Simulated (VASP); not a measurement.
Write the native input for VASP 6.6.1 that does the following.

| Item | Value |
| --- | --- |
| Task | single point |
| Functional | PBE |
| Potentials or basis | VASP PAW PBE potentials, release 64 (Se, Cu) |
| Cutoff | 520 eV |
| k mesh | 7 × 6 × 1 |
| Occupations | fermi-dirac, width 0.05 eV |
| Spin | no spin polarisation |
| Dipole correction | yes |
| Further INCAR settings | ALGO = Normal; EDIFF = 1e-07; NBANDS = 44 |

The structure of CuSe2 lies in POSCAR:

```
CuSe2
1.0
    3.7468000000      0.0000000000      0.0000000000
    0.0000000000      5.0226000000      0.0000000000
    0.0000000000      0.0000000000     22.6219501400
Se Cu
6 3
Direct
    0.5000000000      0.6835000000      0.3315364040
    0.5000000000      0.3165000000      0.3945835830
    0.0000000000      0.8165000000      0.4684764105
    0.0000000000      0.1835000000      0.5315235895
    0.5000000000      0.6835000000      0.6054164170
    0.5000000000      0.3165000000      0.6684635960
    0.0000000000      0.0000000000      0.3630599935
    0.5000000000      0.5000000000      0.5000000000
    0.0000000000      0.0000000000      0.6369400065
```

The cell isn't the ideal one: the (0 1 0) slab of CuSe2, cut from the database cell, not relaxed.

These files were run (other wordings do the same):

INCAR

```
SYSTEM = CuSe2
  PREC = Accurate
  ENCUT = 520
  EDIFF = 1E-7
  ISMEAR = -1
  SIGMA = 0.05
  LREAL = .FALSE.
  LASPH = .TRUE.
  NELM = 80
  ALGO = Normal
  ISIF = 2
  LWAVE = .FALSE.
  LCHARG = .FALSE.
  LDIPOL = .TRUE.
  IDIPOL = 3
  DIPOL = 0.5 0.5 0.500
  GGA = PE
  NBANDS = 44
```

KPOINTS

```
regular mesh
0
G
  7 6 1
  0 0 0
```

Potentials or basis: VASP PAW PBE potentials, release 64 (Se, Cu).

Launch:

```console
$ cat potpaw_PBE.64/Se/POTCAR potpaw_PBE.64/Cu/POTCAR > POTCAR
$ mpirun -np 1 vasp_std > vasp.out
```

Results of the run:

```
Largest force          : 0.949 eV/Å
Band gap on the k mesh : none (metal or under the smearing width)
```

Caveat: the run has no spin polarisation.

Wall time 5.3 min on 1 thread of Intel(R) Xeon(R) 6975P-C (Granite Rapids), on a shared host, peak memory 0.56 GiB.
